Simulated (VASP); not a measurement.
# Bismuth: structure and properties in VASP, part 3 of 4

Aim: relax Bismuth with r2SCAN, compute its properties on that cell and hold them against experiment. The start is a cell from a database of measured crystal structures.

VASP 6.6.1, plane waves and PAW; the level of theory is named at each step.

So far. Step 3 (Second relaxation): It ends with a largest force of 0.004 eV/Å and a pressure of 0.00 GPa. The volume moved by only 0.09 %, so the volume is settled. Step 4 (Single point with fields (r2SCAN)): In this run the pressure is -0.01 GPa, small enough to go on. The relaxed cell has a = 4.549, c = 12.157 Å (conventional setting).

### Step 5. Bands along the symmetry lines (r2SCAN)

Level of this step: r2SCAN; plane waves and PAW (Bi_d) (VASP).

Levels along the symmetry lines show where the bands peak and cross; KPOINTS_OPT computes them in the converged potential.

Input file INCAR:

```
SYSTEM = Bi
PREC = Accurate
ENCUT = 400
EDIFF = 1E-06
NELM = 100
ISMEAR = 1
SIGMA = 0.2
LREAL = .FALSE.
ALGO = Normal
METAGGA = R2SCAN
LASPH = .TRUE.
NBANDS = 27
LORBIT = 11
LWAVE = .FALSE.
LCHARG = .FALSE.
KPAR = 2
```

Input file POSCAR:

```
Bi
1.0
    2.2746709244      1.3132818706      4.0522236096
   -2.2746709244      1.3132818706      4.0522236096
    0.0000000000     -2.6265637410      4.0522236096
Bi
2
Direct
    0.2323662335      0.2323662335      0.2323662335
    0.7676337665      0.7676337665      0.7676337665
```

Input file KPOINTS:

```
Automatic mesh
0
Gamma
7 7 7
0 0 0
```

Input file KPOINTS_OPT:

```
Line mode
16
Line-mode
Reciprocal
  0.00000000   0.00000000   0.00000000 GAMMA
  0.50000000   0.00000000   0.00000000 L

  0.50000000   0.00000000   0.00000000 L
  0.50000000   0.23668920  -0.23668920 B1

  0.76331080   0.50000000   0.23668920 B
  0.50000000   0.50000000   0.50000000 Z

  0.50000000   0.50000000   0.50000000 Z
  0.00000000   0.00000000   0.00000000 GAMMA

  0.00000000   0.00000000   0.00000000 GAMMA
  0.36834460   0.00000000  -0.36834460 X

  0.63165540   0.36834460   0.00000000 Q
  0.50000000   0.50000000   0.00000000 F

  0.50000000   0.50000000   0.00000000 F
  0.63165540   0.63165540   0.23668920 P1

  0.63165540   0.63165540   0.23668920 P1
  0.50000000   0.50000000   0.50000000 Z

  0.50000000   0.00000000   0.00000000 L
  0.76331080   0.36834460   0.36834460 P
```

Potentials, in the order of the species: Bi_d (PBE family, release 64).

The run is started by

```bash
mpirun -np 2 vasp_std
```

Log:

```text
[... set-up lines as in an earlier step ...]
 entering main loop
       N       E                     dE             d eps       ncg     rms          rms(c)
DAV:   1     0.191185888966E+03    0.19119E+03   -0.13792E+04  2384   0.114E+03
DAV:   2    -0.946748296261E+02   -0.28586E+03   -0.27573E+03  2403   0.350E+02
DAV:   3    -0.122850594117E+03   -0.28176E+02   -0.27899E+02  2829   0.123E+02
DAV:   4    -0.123881564039E+03   -0.10310E+01   -0.10300E+01  3132   0.256E+01
DAV:   5    -0.123911925146E+03   -0.30361E-01   -0.30359E-01  3328   0.392E+00    0.145E+00
DAV:   6    -0.117012136641E+03    0.68998E+01   -0.17101E+00  2748   0.166E+01    0.958E-01
DAV:   7    -0.117013214073E+03   -0.10774E-02   -0.22204E-02  3047   0.127E+00    0.644E-01
DAV:   8    -0.117020843538E+03   -0.76295E-02   -0.47943E-02  2945   0.194E+00    0.176E-01
DAV:   9    -0.117019422190E+03    0.14213E-02   -0.44628E-03  2980   0.709E-01    0.747E-02
DAV:  10    -0.117019211082E+03    0.21111E-03   -0.16478E-03  3077   0.458E-01    0.256E-02
DAV:  11    -0.117019203168E+03    0.79138E-05   -0.84361E-05  3239   0.894E-02    0.129E-02
DAV:  12    -0.117019202464E+03    0.70459E-06   -0.20797E-05  2998   0.384E-02    0.215E-03
DAV:  13    -0.117019202794E+03   -0.33072E-06   -0.14210E-06  2133   0.727E-03
   1 F= -.11701920E+03 E0= -.11701933E+03  d E =0.393495E-03
 Start KPOINTS_OPT (optional k-point list driver)
k-point batch [1-44\144]
       N       E                     dE             ncg
DAV:   1    -0.120447625296E+04   -0.28581E+05     2384
DAV:   2    -0.138971765792E+05   -0.12693E+05     2433
DAV:   3    -0.151540762281E+05   -0.12569E+04     2746
DAV:   4    -0.151988477930E+05   -0.44772E+02     3087
DAV:   5    -0.152000292736E+05   -0.11815E+01     3225
DAV:   6    -0.152000577219E+05   -0.28448E-01     3419
DAV:   7    -0.152000581987E+05   -0.47675E-03     3259
DAV:   8    -0.152000582104E+05   -0.11722E-04     2823
DAV:   9    -0.152000582111E+05   -0.64386E-06     1729
[...]
k-point batch [133-144\144]
       N       E                     dE             ncg
DAV:   1     0.239195979859E+05   -0.97224E+04      648
DAV:   2     0.204705560853E+05   -0.34490E+04      648
DAV:   3     0.201241382057E+05   -0.34642E+03      757
DAV:   4     0.201118075978E+05   -0.12331E+02      888
DAV:   5     0.201114270849E+05   -0.38051E+00      912
DAV:   6     0.201114209954E+05   -0.60895E-02      934
DAV:   7     0.201114208390E+05   -0.15636E-03      920
DAV:   8     0.201114208363E+05   -0.27187E-05      749
DAV:   9     0.201114208361E+05   -0.22414E-06      528
```

Run time: 8.7 min. Hardware: 2 MPI ranks of AMD EPYC 7R43, shared host; peak memory 0.34 GiB; 17 min of CPU time.

From OUTCAR (step 5):

```text
   k-points           NKPTS =     44   k-points in BZ     NKDIM =     44   number of bands    NBANDS=     27

   NELECT =      30.0000    total number of electrons

 E-fermi :   5.9131

 k-point     1 :       0.0000    0.0000    0.0000
  band No.  band energies     occupation
    ...
     11      -7.6242      2.00000
     12      -1.8407      2.00000
     13       4.2523      2.00000
     14       4.6305      2.00000
     15       4.6305      2.00000
     16       8.3236     -0.00000
     17       8.8817     -0.00000
     18       8.8817     -0.00000
     19      12.0402      0.00000
     20      12.2260      0.00000
    ...

  Total       -0.0099574     -0.0099574      0.0184538     -0.0000000      0.0000000      0.0000000
  in kB       -0.2196511     -0.2196511      0.4070755     -0.0000000      0.0000000      0.0000000
  external PRESSURE =      -0.0107422 kB  Pullay stress =       0.0000000 kB

 POSITION                                       TOTAL-FORCE (eV/Angst)
 -----------------------------------------------------------------------------------
      0.00000      0.00000      2.82480         0.000000     -0.000000     -0.002420
      0.00000      0.00000      9.33187         0.000000      0.000000      0.002420
 -----------------------------------------------------------------------------------
    total drift:                                0.000000     -0.000000      0.000000

  FREE ENERGIE OF THE ION-ELECTRON SYSTEM (eV)
  ---------------------------------------------------
  free  energy   TOTEN  =      -117.0192027942 eV

  energy  without entropy=     -117.0195962890  energy(sigma->0) =     -117.01933396

[... 8 parts as in an earlier step ...]

[... 8 further parts left out ...]
```

The k-mesh is coarse for a metal. Spin-orbit coupling is off here; with elements this heavy it splits and shifts levels by tenths of an eV or more.

Numbers from this step:

```yaml
bands: 27
pressure: -0.001074 GPa
metallic: yes
```

Electronic bands along the path, in eV, zero at the Fermi level; # counts the bands kept:

```
          point      #1     #2     #3     #4     #5    #6    #7    #8
              Γ   -7.75  -1.66  -1.28  -1.28   2.41  2.97  2.97  6.13
0.47 of the way   -8.82  -1.60  -1.36  -1.14   1.32  1.93  2.12  5.57
              L  -10.83  -1.63  -1.41  -0.32  -0.11  0.67  1.25  7.78
0.53 of the way  -10.88  -3.57  -2.55  -1.29   0.79  3.18  3.85  6.82
             B1  -10.56  -4.16  -4.02  -0.65   0.96  5.15  5.17  6.29
      jump to B  -10.56  -4.16  -4.02  -0.65   0.96  5.15  5.17  6.29
0.47 of the way  -10.12  -3.64  -2.81  -0.14   0.62  3.83  4.27  6.35
              Z  -10.13  -0.81  -0.71  -0.71   0.87  0.87  0.93  7.25
0.47 of the way   -9.00  -1.12  -1.05  -1.05   1.54  1.77  1.77  5.70
              Γ   -7.75  -1.66  -1.28  -1.28   2.41  2.97  2.97  6.13
0.47 of the way   -9.14  -2.57  -1.00  -0.94   0.74  1.20  3.58  5.21
              X  -10.62  -4.42  -2.56  -2.55   2.97  3.12  5.20  5.92
      jump to Q  -10.62  -4.42  -2.56  -2.55   2.97  3.12  5.20  5.92
0.47 of the way  -10.08  -4.65  -2.95  -2.85   3.05  4.17  5.09  6.52
              F   -9.84  -4.72  -3.12  -2.95   2.56  4.96  5.71  6.79
0.53 of the way   -9.98  -4.67  -2.89  -2.83   2.72  4.48  5.28  6.52
             P1  -10.24  -4.50  -2.53  -2.42   2.76  3.60  5.05  5.97
0.47 of the way  -10.10  -3.50  -1.76  -1.35   1.92  2.30  4.23  6.12
              Z  -10.13  -0.81  -0.71  -0.71   0.87  0.87  0.93  7.25
      jump to L  -10.83  -1.63  -1.41  -0.32  -0.11  0.67  1.25  7.78
0.53 of the way  -10.64  -3.40  -1.97  -1.63   1.59  2.22  3.24  5.96
              P  -10.24  -4.50  -2.53  -2.42   2.76  3.60  5.05  5.97
```

There is no gap at this level.

### Step 6. Density of states (r2SCAN)

Here the states are counted by energy and projected on the atoms. The mesh is finer than in the run before.

INCAR, as its differences from that of step 5:

```diff
@@ -5,3 +5,3 @@
 NELM = 100
-ISMEAR = 1
+ISMEAR = -5
 SIGMA = 0.2
@@ -16 +16,2 @@
 KPAR = 2
+NEDOS = 2001
```

POSCAR is that of step 5.

Input file KPOINTS:

```
Automatic mesh
0
Gamma
11 11 11
0 0 0
```

The run is started by

```bash
mpirun -np 2 vasp_std
```

Log:

```text
[... set-up lines as in an earlier step ...]
 entering main loop
       N       E                     dE             d eps       ncg     rms          rms(c)
DAV:   1     0.190188944439E+03    0.19019E+03   -0.13822E+04  7924   0.115E+03
DAV:   2    -0.949596689740E+02   -0.28515E+03   -0.27541E+03  8091   0.349E+02
DAV:   3    -0.122839982867E+03   -0.27880E+02   -0.27627E+02  9287   0.122E+02
DAV:   4    -0.123863536527E+03   -0.10236E+01   -0.10226E+01 10515   0.255E+01
DAV:   5    -0.123892945435E+03   -0.29409E-01   -0.29414E-01 11063   0.386E+00    0.147E+00
DAV:   6    -0.116995862986E+03    0.68971E+01   -0.17111E+00  9215   0.166E+01    0.966E-01
DAV:   7    -0.116997084693E+03   -0.12217E-02   -0.22239E-02 10021   0.127E+00    0.650E-01
DAV:   8    -0.117004961930E+03   -0.78772E-02   -0.48954E-02  9793   0.197E+00    0.178E-01
DAV:   9    -0.117003498067E+03    0.14639E-02   -0.45277E-03  9926   0.712E-01    0.771E-02
DAV:  10    -0.117003261334E+03    0.23673E-03   -0.17443E-03 10265   0.473E-01    0.261E-02
DAV:  11    -0.117003254703E+03    0.66313E-05   -0.81017E-05 10668   0.851E-02    0.142E-02
DAV:  12    -0.117003252975E+03    0.17275E-05   -0.23566E-05  9863   0.437E-02    0.250E-03
DAV:  13    -0.117003253366E+03   -0.39032E-06   -0.15459E-06  7294   0.783E-03
   1 F= -.11700325E+03 E0= -.11700325E+03  d E =0.000000E+00
 -----------------------------------------------------------------------------
|                                                                             |
|           W    W    AA    RRRRR   N    N  II  N    N   GGGG   !!!           |
|           W    W   A  A   R    R  NN   N  II  NN   N  G    G  !!!           |
|           W    W  A    A  R    R  N N  N  II  N N  N  G       !!!           |
|           W WW W  AAAAAA  RRRRR   N  N N  II  N  N N  G  GGG   !            |
|           WW  WW  A    A  R   R   N   NN  II  N   NN  G    G                |
|           W    W  A    A  R    R  N    N  II  N    N   GGGG   !!!           |
|                                                                             |
|     Tetrahedron method does not include variations of the Fermi             |
|     occupations, so forces and stress will be inaccurate. We suggest        |
|     using a different smearing scheme ISMEAR = 1 or 2 for metals in         |
|     relaxations.                                                            |
|                                                                             |
 -----------------------------------------------------------------------------
```

Elapsed: 9.5 min, on 2 MPI ranks; peak memory 0.48 GiB; 19 min of CPU time.

Parts of OUTCAR (step 6):

```text
   k-points           NKPTS =    146   k-points in BZ     NKDIM =    146   number of bands    NBANDS=     27

   NELECT =      30.0000    total number of electrons

 E-fermi :   5.9270

 k-point     1 :       0.0000    0.0000    0.0000
  band No.  band energies     occupation
    ...
     11      -7.6209      2.00000
     12      -1.8363      2.00000
     13       4.2579      2.00000
     14       4.6334      2.00000
     15       4.6334      2.00000
     16       8.3233      0.00000
     17       8.8828      0.00000
     18       8.8828      0.00000
     19      12.0441      0.00000
     20      12.2271      0.00000
    ...

  Total        0.0078909      0.0078909      0.1492767      0.0000000      0.0000000      0.0000000
  in kB        0.1740676      0.1740676      3.2929218      0.0000000      0.0000000      0.0000000
  external PRESSURE =       1.2136857 kB  Pullay stress =       0.0000000 kB

 POSITION                                       TOTAL-FORCE (eV/Angst)
 -----------------------------------------------------------------------------------
      0.00000      0.00000      2.82480         0.000000      0.000000      0.015860
      0.00000      0.00000      9.33187         0.000000     -0.000000     -0.015860
 -----------------------------------------------------------------------------------
    total drift:                                0.000000     -0.000000      0.000000

  FREE ENERGIE OF THE ION-ELECTRON SYSTEM (eV)
  ---------------------------------------------------
  free  energy   TOTEN  =      -117.0032533656 eV

  energy  without entropy=     -117.0032533656  energy(sigma->0) =     -117.00325337

[... 6 parts as in an earlier step ...]

[... 10 further parts left out ...]
```

With tetrahedra the forces and stress of a metal are not exact derivatives of the energy.

This step gave:

* irreducible k-points: 146
* free energy (TOTEN): -117.0033 eV
* Fermi energy: 5.927 eV
* pressure: 0.1214 GPa
* DOS at the Fermi level: 0.002893 states/eV/cell

The density of states has structure finer than the step of the table below, so its rows give means over 1 eV, whole bins alone (the curve runs from -12.0 to 6.92 eV). Peaks (eV: height): total -11.6: 1.99, -1.8: 1.92, 2.7: 2.04, 5.4: 1.95; Bi p -1.4: 0.899, 1.1: 0.765, 2.7: 0.823, 3.4: 0.699; Bi s -11.6: 1.37, -10.1: 1.36; Bi d 2.7: 0.106, 4.0: 0.0675, 5.3: 0.148, 6.1: 0.129.

States under -12.0 eV and over 6.9 eV are left out. Density of states against energy, zero at the Fermi level; means over each step; values in states/eV/cell:

```
energy (eV)   total     Bi p     Bi s     Bi d
        -11   0.571   0.0127    0.401  0.00347
        -10    1.21   0.0281    0.884  0.00698
         -9   0.388  0.00953    0.300  0.00121
         -8  0.0766  0.00129   0.0633   1.6e-6
         -7       0        0        0        0
         -6       0        0        0        0
         -5  0.0735   0.0282   9.6e-4   1.3e-4
         -4   0.904    0.363   0.0104  0.00595
         -3    1.58    0.683   0.0268   0.0156
         -2    1.82    0.833   0.0473   0.0242
         -1    1.43    0.677   0.0589   0.0230
          0   0.242    0.105   0.0173  0.00463
          1    1.31    0.540   0.0803   0.0369
          2    1.34    0.600   0.0488   0.0463
          3    1.45    0.668   0.0287   0.0607
          4    1.17    0.567   0.0189   0.0511
          5    1.34    0.422   0.0136   0.0931
          6    1.28    0.289  0.00859    0.113
```

The finer mesh and the other smearing move the Fermi level by +0.01 eV from the 7×7×7 run, a small shift, which tests the Fermi level alone. Of the states within 0.3 eV of the Fermi level, the largest shares in the PAW spheres are Bi p 43 % and Bi s 7 %. The rest lies in smaller channels or between the spheres.

[end of part 3 of 4]

[Lines on the potential files, build, host, timing and source positions are cut from VASP's logs without a mark.]

[Logs are printed without paths, hosts, clocks, repeated set-up lines and the standing remarks that a program may print on its own settings, such as how far it seeks lower states.]

[Hosts, paths, dates, database ids (printed as entryN), source tags and the programs' standing remarks are cut or masked in the printed files.]

[A measured line is paired with the nearest computed mode of its activity, which favours agreement.]

[In band tables of VASP the shares of atoms and orbitals are scaled to a sum of 1 inside the atoms' spheres.]
